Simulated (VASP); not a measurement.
# Si (P6_3/mmc) in VASP: single point with r2SCAN

Aim: the single point of Si with r2SCAN.

Program: VASP 6.6.1. These are calculated values, not measurements. Logs are shortened: lines on timing, memory, paths and dates and some standing lists are left out, and cuts for length are marked.

## 1. The cell of the first run

It takes space group P6_3/mmc (No. 194, hexagonal). The conventional cell has a = 2.625 Å, b = 2.625 Å, c = 4.502 Å, α = 90.00°, β = 90.00°, γ = 120.00°. Within 3.5 Å of Si (site symmetry -6m2) lie 12 Si at 2.62 to 2.71 Å.

This isn't the form of Si at room conditions, which is diamond.

## 2. Single point, r2SCAN

Input file POSCAR:

```
Si
1.0
    2.6249753918      0.0000000000      0.0000000000
   -1.3124876959      2.2732953736      0.0000000000
    0.0000000000      0.0000000000      4.5017280972
Si
2
Direct
    0.3333333333      0.6666666667      0.2500000000
    0.6666666667      0.3333333333      0.7500000000
```

Input file INCAR.step1:

```
SYSTEM = Si
PREC = Accurate
ENCUT = 520
ISMEAR = -1
SIGMA = 0.1
LREAL = .False.
LASPH = .True.
NELM = 100
NBANDS = 11
GGA = PE
ALGO = Normal
EDIFF = 1E-4
LWAVE = .True.
LCHARG = .False.
```

Input file INCAR.step2:

```
SYSTEM = Si
PREC = Accurate
ENCUT = 520
EDIFF = 1E-7
ISMEAR = -1
SIGMA = 0.1
LREAL = .False.
LASPH = .True.
NELM = 100
ALGO = Normal
ISIF = 2
LWAVE = .False.
LCHARG = .False.
METAGGA = R2SCAN
LMIXTAU = .True.
NBANDS = 11
ISTART = 1
```

Input file KPOINTS:

```
Automatic mesh
0
Gamma
  22 22 12
  0 0 0
```

Potentials or basis: VASP PAW PBE potentials, release 64 (Si).

On the command line:

```bash
cat potpaw_PBE.64/Si/POTCAR > POTCAR
cp INCAR.step1 INCAR
mpirun -np 1 vasp_std > vasp.out
cp INCAR.step2 INCAR
mpirun -np 1 vasp_std > vasp.out
```

OUTCAR:

```text
SYSTEM = Si
   PREC = Accurate
   ENCUT = 520
   EDIFF = 1E-7
   ISMEAR = -1
   LREAL = .False.
   LASPH = .True.
   NELM = 100
   ISIF = 2
   METAGGA = R2SCAN
   ISTART = 1

 ion  position               nearest neighbor table
   1  0.333  0.667  0.250-   2 2.71   2 2.71   2 2.71   2 2.71   2 2.71   2 2.71
   2  0.667  0.333  0.750-   1 2.71   1 2.71   1 2.71   1 2.71   1 2.71   1 2.71

  LATTYP: Found a hexagonal cell.
 ALAT       =     2.6249753918
 C/A-ratio  =     1.7149601140

  Lattice vectors:

 A1 = (   2.6249753918,   0.0000000000,   0.0000000000)
 A2 = (  -1.3124876959,   2.2732953736,   0.0000000000)
 A3 = (   0.0000000000,   0.0000000000,   4.5017280972)

Analysis of symmetry for initial positions (statically):
=====================================================================
 Subroutine PRICEL returns:
 Original cell was already a primitive cell.

 Routine SETGRP: Setting up the symmetry group for a
 hexagonal supercell.

 Subroutine GETGRP returns: Found 24 space group operations
 (whereof 12 operations were pure point group operations)
 out of a pool of 24 trial point group operations.

The static configuration has the point symmetry D_3d.
 The point group associated with its full space group is D_6h.

Analysis of symmetry for dynamics (positions and initial velocities):
=====================================================================
 Subroutine PRICEL returns:
 Original cell was already a primitive cell.

 Routine SETGRP: Setting up the symmetry group for a
 hexagonal supercell.

 Subroutine GETGRP returns: Found 24 space group operations
 (whereof 12 operations were pure point group operations)
 out of a pool of 24 trial point group operations.

The dynamic configuration has the point symmetry D_3d.
 The point group associated with its full space group is D_6h.

 Subroutine INISYM returns: Found 24 space group operations
 (whereof 12 operations are pure point group operations),
 and found     1 'primitive' translations

----------------------------------------------------------------------------------------

                                     Primitive cell

  volume of cell :      26.8634

  direct lattice vectors                    reciprocal lattice vectors
     2.624975392  0.000000000  0.000000000     0.380955952  0.219945022  0.000000000
    -1.312487696  2.273295374  0.000000000     0.000000000  0.439890043  0.000000000
     0.000000000  0.000000000  4.501728097     0.000000000  0.000000000  0.222136917

  length of vectors
     2.624975392  2.624975392  4.501728097     0.439890043  0.439890043  0.222136917

  position of ions in fractional coordinates (direct lattice)
     0.333333333  0.666666667  0.250000000
     0.666666667  0.333333333  0.750000000

  ion indices of the primitive-cell ions
   primitive index   ion index
                 1           1
                 2           2

----------------------------------------------------------------------------------------

 KPOINTS: Automatic mesh

Automatic generation of k-mesh.
 Grid dimensions read from file:
 generate k-points for:   22   22   12

 Generating k-lattice:

  Cartesian coordinates                     Fractional coordinates (reciprocal lattice)
     0.017316180  0.009997501  0.000000000     0.045454545  0.000000000  0.000000000
     0.000000000  0.019995002  0.000000000     0.000000000  0.045454545  0.000000000
     0.000000000  0.000000000  0.018511410     0.000000000  0.000000000  0.083333333

  Length of vectors
     0.019995002  0.019995002  0.018511410

  Shift w.r.t. Gamma in fractional coordinates (k-lattice)
     0.000000000  0.000000000  0.000000000

 Subroutine IBZKPT returns following result:
 ===========================================

 Found    364 irreducible k-points:

 Following reciprocal coordinates:
            Coordinates               Weight
  0.000000  0.000000  0.000000      1.000000
  0.045455  0.000000  0.000000      6.000000
  0.090909  0.000000  0.000000      6.000000
  0.136364  0.000000  0.000000      6.000000
  0.181818  0.000000  0.000000      6.000000
  0.227273  0.000000  0.000000      6.000000
[... 16 lines left out ...]
  0.090909  0.090909  0.000000      6.000000
  0.136364  0.090909  0.000000     12.000000
 [... further k-points ...]
   k-points           NKPTS =    364   k-points in BZ     NKDIM =    364   number of bands    NBANDS=     11
   number of dos      NEDOS =    301   number of ions     NIONS =      2
   total plane-waves  NPLWV =  14400
   dimension x,y,z NGX =    20 NGY =   20 NGZ =   36
   dimension x,y,z NGXF=    40 NGYF=   40 NGZF=   72
   ions per type =               2
   NGX,Y,Z   is equivalent  to a cutoff of  12.67, 12.67, 13.29 a.u.
   NGXF,Y,Z  is equivalent  to a cutoff of  25.33, 25.33, 26.59 a.u.
 SYSTEM =  Si
   PREC   = accura    normal or accurate (medium, high low for compatibility)
   ISTART =      1    job   : 0-new  1-cont  2-samecut
   ICHARG =      0    charge: 1-file 2-atom 10-const
   ISPIN  =      1    spin polarized calculation?
   LNONCOLLINEAR =      F non collinear calculations
   LSORBIT =      F    spin-orbit coupling
   LASPH  =      T    aspherical Exc in radial PAW
   ENCUT  =  520.0 eV  38.22 Ry    6.18 a.u.   4.88  4.88  8.37*2*pi/ulx,y,z
   NELM   =    100;   NELMIN=  2; NELMDL=  0     # of ELM steps
   EDIFF  = 0.1E-06   stopping-criterion for ELM
   LREAL  =      F    real-space projection
   EDIFFG = 0.1E-05   stopping-criterion for IOM
   NSW    =      0    number of steps for IOM
   IBRION =     -1    ionic relax: 0-MD 1-quasi-New 2-CG
   NFREE  =      0    steps in history (QN), initial steepest desc. (CG)
   ISIF   =      2    stress and relaxation
   ISYM   =      2    0-nonsym 1-usesym 2-fastsym
   POTIM  = 0.5000    time-step for ionic-motion
   TEBEG  =    0.0;   TEEND  =   0.0 temperature during run
   PSTRESS=    0.0 pullay stress
   NELECT =       8.0000    total number of electrons
   NUPDOWN=      -1.0000    fix difference up-down
   EMIN   =  10.00;   EMAX   =-10.00  energy-range for DOS
   EFERMI =   0.00;   METHOD = LEGACY
   ISMEAR =    -1;   SIGMA  =   0.10  broadening in eV -4-tet -1-fermi 0-gaus
   EFERMI_NEDOS =   21; number of points for ismear=-14 and -15
   IALGO  =     38    algorithm
   IMIX   =      4    mixing-type and parameters
     AMIX     =   0.40;   BMIX     =  1.00
     AMIX_MAG =   1.60;   BMIX_MAG =  1.00
  volume/ion in A,a.u.               =      13.43        90.64
  Fermi-wavevector in a.u.,A,eV,Ry     =   1.093246  2.065936 16.261514  1.195188
  Thomas-Fermi vector in A             =   2.229528
   LORBIT       =      0    0 simple, 1 ext, 2 COOP (PROOUT), +10 PAW based schemes
   METAGGA = R2SCAN    functional components
   LHFCALC =     F    Hartree Fock is set to
   AEXX    =    0.0000 exact exchange contribution
   IVDW    =     0    specifies the selected vdW correction
   LEPSILON=     F    determine dielectric tensor
   LRPA    =     F    only Hartree local field effects (RPA)
 non-spin polarized calculation
  energy-cutoff  :      520.00
  volume of cell :       26.86
 maximum number of plane-waves:       746
 NGX is ok and might be reduce to    20
   NGX =  9   NGY =  9   NGZ = 17

 number of electron       8.0000000 magnetization

 Free energy of the ion-electron system (eV)
  ---------------------------------------------------
  ext. energy  EPLUGINS =         0.00000000
  ---------------------------------------------------
  free energy    TOTEN  =       -16.14858304 eV

  energy without entropy =      -16.12645488  energy(sigma->0) =      -16.13751896

 E-fermi :  11.2599     XC(G=0): -12.2960

 val. band max:       11.2570290447   @ k =   0.4545   0.0000   0.1667
 cond. band min:      11.2658468590   @ k =   0.3636   0.2273   0.3333
 fundamental gap:      0.0088178143
 Fermi energy:        11.2598893138

 k-point     1 :       0.0000    0.0000    0.0000
  band No.  band energies     occupation
      1      -4.8865      2.00000
      2       2.2245      2.00000
      3       2.9979      2.00000
      4      21.5288      0.00000
      5      21.5288      0.00000
      6      22.6045      0.00000
      7      22.6045      0.00000
      8      22.7189      0.00000
      9      22.8509      0.00000
     10      26.1932      0.00000
     11      26.9940      0.00000

 k-point     2 :       0.0455    0.0000    0.0000
  band No.  band energies     occupation
      1      -4.8248      2.00000
      2       2.2850      2.00000
      3       3.0565      2.00000
      4      20.3161      0.00000
      5      20.8293      0.00000
      6      22.1690      0.00000
      7      22.8551      0.00000
      8      23.3869      0.00000
      9      23.5684      0.00000
     10      25.7548      0.00000
     11      26.1667      0.00000

 k-point     3 :       0.0909    0.0000    0.0000
  band No.  band energies     occupation
      1      -4.6396      2.00000
      2       2.4661      2.00000
      3       3.2322      2.00000
      4      18.3588      0.00000
      5      19.8676      0.00000
      6      21.6571      0.00000
      7      22.8195      0.00000
      8      23.7398      0.00000
      9      24.4322      0.00000
     10      24.4922      0.00000
     11      25.4876      0.00000

 k-point     4 :       0.1364    0.0000    0.0000
  band No.  band energies     occupation
      1      -4.3314      2.00000
      2       2.7671      2.00000
      3       3.5248      2.00000
      4      16.3122      0.00000
      5      18.9743      0.00000
      6      21.0297      0.00000
      7      22.1630      0.00000
      8      22.4824      0.00000
      9      24.2017      0.00000
     10      24.6313      0.00000
     11      25.0283      0.00000
[... 239 lines left out ...]
 k-point    22 :       0.4545    0.0455    0.0000
  band No.  band energies     occupation
      1       1.8246      2.00000
      2       3.2043      2.00000
      3       8.7454      2.00000
      4       9.1589      2.00000
      5      10.1950      1.99995
      6      11.2418      1.09007
      7      14.5931      0.00000
      8      18.9318      0.00000
      9      20.5111      0.00000
     10      22.4243      0.00000
     11      25.0687      0.00000

 k-point    23 :       0.0909    0.0909    0.0000
  band No.  band energies     occupation
      1      -4.1467      2.00000
      2       2.9472      2.00000
      3       3.7003      2.00000
      4      16.3220      0.00000
      5      16.6025      0.00000
      6      22.0491      0.00000
      7      22.2247      0.00000
      8      22.2691      0.00000
      9      23.4031      0.00000
     10      24.3237      0.00000
     11      25.0589      0.00000

 k-point    24 :       0.1364    0.0909    0.0000
  band No.  band energies     occupation
      1      -3.7163      2.00000
      2       3.3658      2.00000
      3       4.1094      2.00000
      4      14.4365      0.00000
      5      15.6581      0.00000
      6      20.5253      0.00000
      7      21.1713      0.00000
      8      21.5162      0.00000
      9      23.0038      0.00000
     10      24.0332      0.00000
     11      24.9384      0.00000

 [... further k-points ...]
[... 5 lines left out ...]
  --------------------------------------------------------------------------------------
  -------------------------------------------------------------------------------------
  Total        0.3426734      0.3426734      0.3512510     -0.0000000      0.0000000      0.0000000
  in kB       20.4376354     20.4376354     20.9492194     -0.0000000      0.0000000      0.0000000
  external PRESSURE =      20.6081634 kB  Pullay stress =       0.0000000 kB

 VOLUME and BASIS-vectors are now :
 -----------------------------------------------------------------------------
  energy-cutoff  :      520.00
  volume of cell :       26.86
      direct lattice vectors                 reciprocal lattice vectors
     2.624975392  0.000000000  0.000000000     0.380955952  0.219945022  0.000000000
    -1.312487696  2.273295374  0.000000000     0.000000000  0.439890043  0.000000000
     0.000000000  0.000000000  4.501728097     0.000000000  0.000000000  0.222136917

 POSITION                                       TOTAL-FORCE (eV/Angst)
 -----------------------------------------------------------------------------------
     -0.00000      1.51553      1.12543         0.000000      0.000000      0.000000
      1.31249      0.75777      3.37630        -0.000000     -0.000000      0.000000
 -----------------------------------------------------------------------------------
    total drift:                               -0.000000      0.000000     -0.000000

  FREE ENERGIE OF THE ION-ELECTRON SYSTEM (eV)
  ---------------------------------------------------
  free  energy   TOTEN  =       -16.1485830390 eV

  energy  without entropy=      -16.1264548761  energy(sigma->0) =      -16.13751896
```

It took 5.1 min on 1 thread of AMD EPYC 7R13 (Zen 3), shared host; peak memory 0.17 GiB.

Results:

```yaml
Free_energy: -16.1486 eV
Pressure: 2.1 GPa
Band_gap_on_the_k_mesh: zero (bands 4 and 5 overlap by 14.02 eV)
```

Caveat: the PAW data sets were made with another functional, which shifts forces and pressure a little.
